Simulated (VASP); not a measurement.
# NaFe2O3 (P-3m1) in VASP: single point with LDA+U

Aim: the single point of NaFe2O3 with LDA+U.

All numbers are computed with VASP 6.6.1; they aren't measurements. Logs are shortened: lines on timing, memory, paths and dates and some standing lists are left out, and cuts for length are marked.

## (1) The cell of the first run

Symmetry: P-3m1, No. 164, trigonal system. The conventional cell has a = 3.047 Å, b = 3.047 Å, c = 7.778 Å, α = 90.00°, β = 90.00°, γ = 120.00°. Fe (site symmetry 3m) has 6 O at 2.18 to 2.20 Å within 2.9 Å. Na (site symmetry -3m) has 6 O at 2.18 Å within 2.9 Å. O (site symmetry -3m) has 6 Fe at 2.18 Å within 2.9 Å. O (site symmetry 3m) has 3 Na at 2.18 Å and 3 Fe at 2.20 Å within 2.9 Å.

## (2) Single point, LDA+U, collinear spin, ferromagnetic start

INCAR reads:

```
  PREC = Accurate
  ENCUT = 520
  EDIFF = 1E-6
  ISMEAR = -1
  SIGMA = 0.02
  LREAL = False
  LASPH = True
  NELM = 150
  ALGO = Normal
  ISIF = 2
  LWAVE = False
  LCHARG = False
  ISPIN = 2
  MAGMOM = 3 3 0 0 0 0
  LORBIT = 11
  LMAXMIX = 4
  LDAU = True
  LDAUTYPE = 2
  LDAUL = 2 -1 -1
  LDAUU = 5.3 0 0
  LDAUJ = 0 0 0
  LDAUPRINT = 1
  GGA = CA
  NBANDS = 34
```

KPOINTS reads:

```
regular mesh
0
Gamma
  12 12 4
```

POSCAR reads:

```
NaFe2O3
1.0
    3.0470000000      0.0000000000      0.0000000000
   -1.5235000000      2.6387794053      0.0000000000
    0.0000000000      0.0000000000      7.7780000000
Fe Na O
2 1 3
Direct
    0.6666666667      0.3333333333      0.8353000000
    0.3333333333      0.6666666667      0.1647000000
    0.0000000000      0.0000000000      0.5000000000
    0.0000000000      0.0000000000      0.0000000000
    0.6666666667      0.3333333333      0.3350000000
    0.3333333333      0.6666666667      0.6650000000
```

Potentials or basis: VASP PAW LDA potentials, release 64 (Fe, Na_pv, O).

Started as:

```bash
cat potpaw_LDA.64/Fe/POTCAR potpaw_LDA.64/Na_pv/POTCAR potpaw_LDA.64/O/POTCAR > POTCAR
mpirun -np 1 vasp_std > vasp.out
```

OUTCAR:

```text
PREC = Accurate
   ENCUT = 520
   EDIFF = 1E-6
   ISMEAR = -1
   LREAL = False
   LASPH = True
   NELM = 150
   ISIF = 2
   ISPIN = 2
   LORBIT = 11
   GGA = CA

 ion  position               nearest neighbor table
   1  0.667  0.333  0.835-   4 2.18   4 2.18   4 2.18   6 2.20   6 2.20   6 2.20   2 3.11   2 3.11
                             2 3.11
   2  0.333  0.667  0.165-   4 2.18   4 2.18   4 2.18   5 2.20   5 2.20   5 2.20   1 3.11   1 3.11
                             1 3.11
   3  0.000  0.000  0.500-   5 2.18   6 2.18   6 2.18   5 2.18   5 2.18   6 2.18
   4  0.000  0.000  0.000-   1 2.18   2 2.18   2 2.18   1 2.18   1 2.18   2 2.18
   5  0.667  0.333  0.335-   3 2.18   3 2.18   3 2.18   2 2.20   2 2.20   2 2.20
   6  0.333  0.667  0.665-   3 2.18   3 2.18   3 2.18   1 2.20   1 2.20   1 2.20

  LATTYP: Found a hexagonal cell.
 ALAT       =     3.0470000000
 C/A-ratio  =     2.5526747621

  Lattice vectors:

 A1 = (   3.0470000000,   0.0000000000,   0.0000000000)
 A2 = (  -1.5235000000,   2.6387794053,   0.0000000000)
 A3 = (   0.0000000000,   0.0000000000,   7.7780000000)

Analysis of symmetry for initial positions (statically):
=====================================================================
 Subroutine PRICEL returns:
 Original cell was already a primitive cell.

 Routine SETGRP: Setting up the symmetry group for a
 hexagonal supercell.

 Subroutine GETGRP returns: Found 12 space group operations
 (whereof 12 operations were pure point group operations)
 out of a pool of 24 trial point group operations.

The static configuration has the point symmetry D_3d.

Analysis of symmetry for dynamics (positions and initial velocities):
=====================================================================
 Subroutine PRICEL returns:
 Original cell was already a primitive cell.

 Routine SETGRP: Setting up the symmetry group for a
 hexagonal supercell.

 Subroutine GETGRP returns: Found 12 space group operations
 (whereof 12 operations were pure point group operations)
 out of a pool of 24 trial point group operations.

The dynamic configuration has the point symmetry D_3d.

Analysis of structural, dynamic, and magnetic symmetry:
=====================================================================
 Subroutine PRICEL returns:
 Original cell was already a primitive cell.

 Routine SETGRP: Setting up the symmetry group for a
 hexagonal supercell.

 Subroutine GETGRP returns: Found 12 space group operations
 (whereof 12 operations were pure point group operations)
 out of a pool of 24 trial point group operations.

The overall configuration has the point symmetry D_3d.

 Subroutine INISYM returns: Found 12 space group operations
 (whereof 12 operations are pure point group operations),
 and found     1 'primitive' translations

----------------------------------------------------------------------------------------

                                     Primitive cell

  volume of cell :      62.5379

  direct lattice vectors                    reciprocal lattice vectors
     3.047000000  0.000000000  0.000000000     0.328191664  0.189481546  0.000000000
    -1.523500000  2.638779405  0.000000000     0.000000000  0.378963091  0.000000000
     0.000000000  0.000000000  7.778000000     0.000000000  0.000000000  0.128567755

  length of vectors
     3.047000000  3.047000000  7.778000000     0.378963091  0.378963091  0.128567755

  position of ions in fractional coordinates (direct lattice)
     0.666666667  0.333333333  0.835300000
     0.333333333  0.666666667  0.164700000
     0.000000000  0.000000000  0.500000000
     0.000000000  0.000000000  0.000000000
     0.666666667  0.333333333  0.335000000
     0.333333333  0.666666667  0.665000000

  ion indices of the primitive-cell ions
   primitive index   ion index
                 1           1
                 2           2
                 3           3
                 4           4
                 5           5
                 6           6

[... 98 lines left out ...]
   U (eV)           for each species LDAUU =   5.3  0.0  0.0
   J (eV)           for each species LDAUJ =   0.0  0.0  0.0
   GGA     = CA    functional components
   LHFCALC =     F    Hartree Fock is set to
   AEXX    =    0.0000 exact exchange contribution
   IVDW    =     0    specifies the selected vdW correction
   LEPSILON=     F    determine dielectric tensor
   LRPA    =     F    only Hartree local field effects (RPA)
 spin polarized calculation
  energy-cutoff  :      520.00
  volume of cell :       62.54
 maximum number of plane-waves:      1709
 NGX is ok and might be reduce to    24
   NGX = 11   NGY = 11   NGZ = 29

atom =   1  type =  1  l = 2

 onsite density matrix

spin component  1

  0.9890 -0.0000  0.0000 -0.0232  0.0000
 -0.0000  1.0067  0.0000 -0.0000 -0.0232
  0.0000  0.0000  0.9734  0.0000 -0.0000
 -0.0232 -0.0000  0.0000  1.0067  0.0000
  0.0000 -0.0232 -0.0000  0.0000  0.9890

spin component  2

  0.1895  0.0000 -0.0000  0.0324 -0.0000
  0.0000  0.2367 -0.0000  0.0000  0.0324
 -0.0000 -0.0000  0.0993 -0.0000 -0.0000
  0.0324  0.0000 -0.0000  0.2367  0.0000
 -0.0000  0.0324 -0.0000  0.0000  0.1895

 occupancies and eigenvectors

  o =  0.0993  v =  0.0000  0.0000  0.0000  0.0000  0.0000 -0.0000 -0.0000  1.0000  0.0000  0.0000      0.0000  0.0000  0.0000  0.0000  0.0000  0.0000  0.0000  0.0000  0.0000  0.0000
  o =  0.1730  v =  0.0000  0.0000  0.0000  0.0000  0.0000 -0.0000  0.4535  0.0000  0.0000 -0.8912      0.0000  0.0000  0.0000  0.0000  0.0000  0.0000  0.0000  0.0000  0.0000  0.0000
  o =  0.1730  v =  0.0000  0.0000  0.0000  0.0000  0.0000 -0.8912 -0.0000 -0.0000  0.4535  0.0000      0.0000  0.0000  0.0000  0.0000  0.0000  0.0000  0.0000  0.0000  0.0000  0.0000
  o =  0.2532  v =  0.0000  0.0000  0.0000  0.0000  0.0000 -0.0000  0.8912 -0.0000 -0.0000  0.4535      0.0000  0.0000  0.0000  0.0000  0.0000  0.0000  0.0000  0.0000  0.0000  0.0000
  o =  0.2532  v =  0.0000  0.0000  0.0000  0.0000  0.0000 -0.4535 -0.0000  0.0000 -0.8912 -0.0000      0.0000  0.0000  0.0000  0.0000  0.0000  0.0000  0.0000  0.0000  0.0000  0.0000
  o =  0.9730  v =  0.0000  0.5670  0.0000  0.0000  0.8237  0.0000  0.0000  0.0000  0.0000  0.0000      0.0000  0.0000  0.0000  0.0000  0.0000  0.0000  0.0000  0.0000  0.0000  0.0000
  o =  0.9730  v = -0.8237  0.0000  0.0000 -0.5670  0.0000  0.0000  0.0000  0.0000  0.0000  0.0000      0.0000  0.0000  0.0000  0.0000  0.0000  0.0000  0.0000  0.0000  0.0000  0.0000
  o =  0.9734  v =  0.0000  0.0000 -1.0000 -0.0000  0.0000  0.0000  0.0000  0.0000  0.0000  0.0000      0.0000  0.0000  0.0000  0.0000  0.0000  0.0000  0.0000  0.0000  0.0000  0.0000
  o =  1.0227  v =  0.0000 -0.8237 -0.0000  0.0000  0.5670  0.0000  0.0000  0.0000  0.0000  0.0000      0.0000  0.0000  0.0000  0.0000  0.0000  0.0000  0.0000  0.0000  0.0000  0.0000
  o =  1.0227  v =  0.5670  0.0000  0.0000 -0.8237  0.0000  0.0000  0.0000  0.0000  0.0000  0.0000      0.0000  0.0000  0.0000  0.0000  0.0000  0.0000  0.0000  0.0000  0.0000  0.0000

atom =   2  type =  1  l = 2

 onsite density matrix

spin component  1

  0.9890 -0.0000  0.0000 -0.0232  0.0000
 -0.0000  1.0067  0.0000  0.0000 -0.0232
  0.0000  0.0000  0.9734  0.0000 -0.0000
 -0.0232  0.0000  0.0000  1.0067  0.0000
  0.0000 -0.0232 -0.0000  0.0000  0.9890

spin component  2

  0.1895  0.0000  0.0000  0.0324 -0.0000
  0.0000  0.2367 -0.0000  0.0000  0.0324
  0.0000 -0.0000  0.0993 -0.0000 -0.0000
  0.0324  0.0000 -0.0000  0.2367  0.0000
 -0.0000  0.0324 -0.0000  0.0000  0.1895

 occupancies and eigenvectors

  o =  0.0993  v =  0.0000  0.0000  0.0000  0.0000  0.0000  0.0000  0.0000 -1.0000 -0.0000 -0.0000      0.0000  0.0000  0.0000  0.0000  0.0000  0.0000  0.0000  0.0000  0.0000  0.0000
  o =  0.1730  v =  0.0000  0.0000  0.0000  0.0000  0.0000  0.0000 -0.4535 -0.0000 -0.0000  0.8912      0.0000  0.0000  0.0000  0.0000  0.0000  0.0000  0.0000  0.0000  0.0000  0.0000
  o =  0.1730  v =  0.0000  0.0000  0.0000  0.0000  0.0000 -0.8912 -0.0000 -0.0000  0.4535  0.0000      0.0000  0.0000  0.0000  0.0000  0.0000  0.0000  0.0000  0.0000  0.0000  0.0000
  o =  0.2532  v =  0.0000  0.0000  0.0000  0.0000  0.0000  0.0000 -0.8912  0.0000  0.0000 -0.4535      0.0000  0.0000  0.0000  0.0000  0.0000  0.0000  0.0000  0.0000  0.0000  0.0000
  o =  0.2532  v =  0.0000  0.0000  0.0000  0.0000  0.0000 -0.4535 -0.0000  0.0000 -0.8912 -0.0000      0.0000  0.0000  0.0000  0.0000  0.0000  0.0000  0.0000  0.0000  0.0000  0.0000
  o =  0.9730  v =  0.0000 -0.5670 -0.0000 -0.0000 -0.8237  0.0000  0.0000  0.0000  0.0000  0.0000      0.0000  0.0000  0.0000  0.0000  0.0000  0.0000  0.0000  0.0000  0.0000  0.0000
  o =  0.9730  v = -0.8237  0.0000  0.0000 -0.5670  0.0000  0.0000  0.0000  0.0000  0.0000  0.0000      0.0000  0.0000  0.0000  0.0000  0.0000  0.0000  0.0000  0.0000  0.0000  0.0000
  o =  0.9734  v =  0.0000  0.0000 -1.0000 -0.0000  0.0000  0.0000  0.0000  0.0000  0.0000  0.0000      0.0000  0.0000  0.0000  0.0000  0.0000  0.0000  0.0000  0.0000  0.0000  0.0000
  o =  1.0227  v =  0.0000 -0.8237 -0.0000  0.0000  0.5670  0.0000  0.0000  0.0000  0.0000  0.0000      0.0000  0.0000  0.0000  0.0000  0.0000  0.0000  0.0000  0.0000  0.0000  0.0000
  o =  1.0227  v =  0.5670  0.0000  0.0000 -0.8237  0.0000  0.0000  0.0000  0.0000  0.0000  0.0000      0.0000  0.0000  0.0000  0.0000  0.0000  0.0000  0.0000  0.0000  0.0000  0.0000

 number of electron      41.0000023 magnetization       8.9999943

 Free energy of the ion-electron system (eV)
  ---------------------------------------------------
  ext. energy  EPLUGINS =         0.00000000
  ---------------------------------------------------
  free energy    TOTEN  =       -37.89673417 eV

  energy without entropy =      -37.89526818  energy(sigma->0) =      -37.89600118

 E-fermi :   4.1956     XC(G=0): -11.9700

 val. band max:        4.1772544416   @ k =   0.1667   0.1667   0.0000
 cond. band min:       4.2184780061   @ k =   0.1667   0.0833   0.5000
 fundamental gap:      0.0412235646
 Fermi energy:         4.1956130808

 spin component 1

 k-point     1 :       0.0000    0.0000    0.0000
  band No.  band energies     occupation
      1     -16.9865      1.00000
      2     -16.5936      1.00000
      3     -16.5936      1.00000
      4     -16.0249      1.00000
      5     -13.4386      1.00000
      6     -12.9154      1.00000
[... 1673 lines left out ...]
     31      16.3946      0.00000
     32      18.1002      0.00000

 [... further k-points ...]

 [bands above 32 left out]

------------------------ aborting loop because EDIFF is reached ----------------------------------------

  FORCE on cell =-STRESS in cart. coord.  units (eV):
  Direction    XX          YY          ZZ          XY          YZ          ZX
  --------------------------------------------------------------------------------------
  -------------------------------------------------------------------------------------
  Total       -5.1537045     -5.1537045     -8.5803582      0.0000000     -0.0000000      0.0000000
  in kB     -132.0342549   -132.0342549   -219.8226909      0.0000000     -0.0000000      0.0000000
  external PRESSURE =    -161.2970669 kB  Pullay stress =       0.0000000 kB

 VOLUME and BASIS-vectors are now :
 -----------------------------------------------------------------------------
  energy-cutoff  :      520.00
  volume of cell :       62.54
      direct lattice vectors                 reciprocal lattice vectors
     3.047000000  0.000000000  0.000000000     0.328191664  0.189481546  0.000000000
    -1.523500000  2.638779405  0.000000000     0.000000000  0.378963091  0.000000000
     0.000000000  0.000000000  7.778000000     0.000000000  0.000000000  0.128567755

 POSITION                                       TOTAL-FORCE (eV/Angst)
 -----------------------------------------------------------------------------------
      1.52350      0.87959      6.49696         0.000000     -0.000000     -2.199224
     -0.00000      1.75919      1.28104         0.000000      0.000000      2.199224
      0.00000      0.00000      3.88900         0.000000      0.000000      0.000000
      0.00000      0.00000      0.00000         0.000000      0.000000      0.000000
      1.52350      0.87959      2.60563        -0.000000      0.000000     -4.228387
     -0.00000      1.75919      5.17237         0.000000     -0.000000      4.228387
 -----------------------------------------------------------------------------------
    total drift:                                0.000000     -0.000000      0.000000

  FREE ENERGIE OF THE ION-ELECTRON SYSTEM (eV)
  ---------------------------------------------------
  free  energy   TOTEN  =       -37.8967341728 eV

  energy  without entropy=      -37.8952681845  energy(sigma->0) =      -37.89600118

 total charge

# of ion       s       p       d       tot
------------------------------------------
    1        0.323   0.383   5.896   6.602
    2        0.323   0.383   5.896   6.602
    3        0.090   6.045   0.000   6.134
    4        1.545   3.420   0.000   4.964
    5        1.555   3.366   0.000   4.921
    6        1.555   3.366   0.000   4.921
--------------------------------------------------
tot          5.390  16.963  11.791  34.144

 magnetization (x)

# of ion       s       p       d       tot
------------------------------------------
    1        0.018   0.018   4.007   4.043
    2        0.018   0.018   4.007   4.043
    3        0.004   0.005   0.000   0.009
    4        0.019   0.203   0.000   0.222
    5        0.008   0.285   0.000   0.293
    6        0.008   0.285   0.000   0.293
--------------------------------------------------
tot          0.075   0.814   8.015   8.904
```

Wall time 3.1 min (1 thread of Intel Xeon 6975P-C (Granite Rapids), shared host); peak memory 0.31 GiB.

Results:

| Quantity | Value |
| --- | --- |
| Free energy | -37.8967 eV |
| Pressure | -16.1 GPa |
| Largest force | 4.228 eV/Å |
| Band gap on the k mesh | zero (filled and empty bands overlap) |
| Net moment | 9.00 μB per cell |
| Site moments | Fe +4.04; Na +0.01; O +0.22, +0.29 μB |
| Valence electrons inside the program's atomic spheres | Fe 6.60; Na 6.13; O 4.96, 4.92 |

Forces in eV/Å, atoms in the order of the input:
```
Fe   0.000  0.000 -2.199
Fe   0.000  0.000  2.199
Na   0.000  0.000  0.000
O    0.000  0.000  0.000
O    0.000  0.000 -4.228
O    0.000  0.000  4.228
```

Stress tensor (GPa, compression positive):
```
-13.20   0.00   0.00
  0.00 -13.20   0.00
  0.00   0.00 -21.98
```

Eigenvalues of the final occupation matrices:
| site | spin | trace | eigenvalues |
| --- | --- | --- | --- |
| site 1 d | 1 | 4.96 | 0.97 0.97 0.97 1.02 1.02 |
| site 1 d | 2 | 0.95 | 0.10 0.17 0.17 0.25 0.25 |
| site 2 d | 1 | 4.96 | 0.97 0.97 0.97 1.02 1.02 |
| site 2 d | 2 | 0.95 | 0.10 0.17 0.17 0.25 0.25 |

Caveat: only a ferromagnetic start was run, and an antiferromagnetic order may lie lower in energy; forces of over 1 eV/Å act on the atoms, so gaps and moduli don't describe the material at rest. The state reached can hang on the start; a lower one may exist.
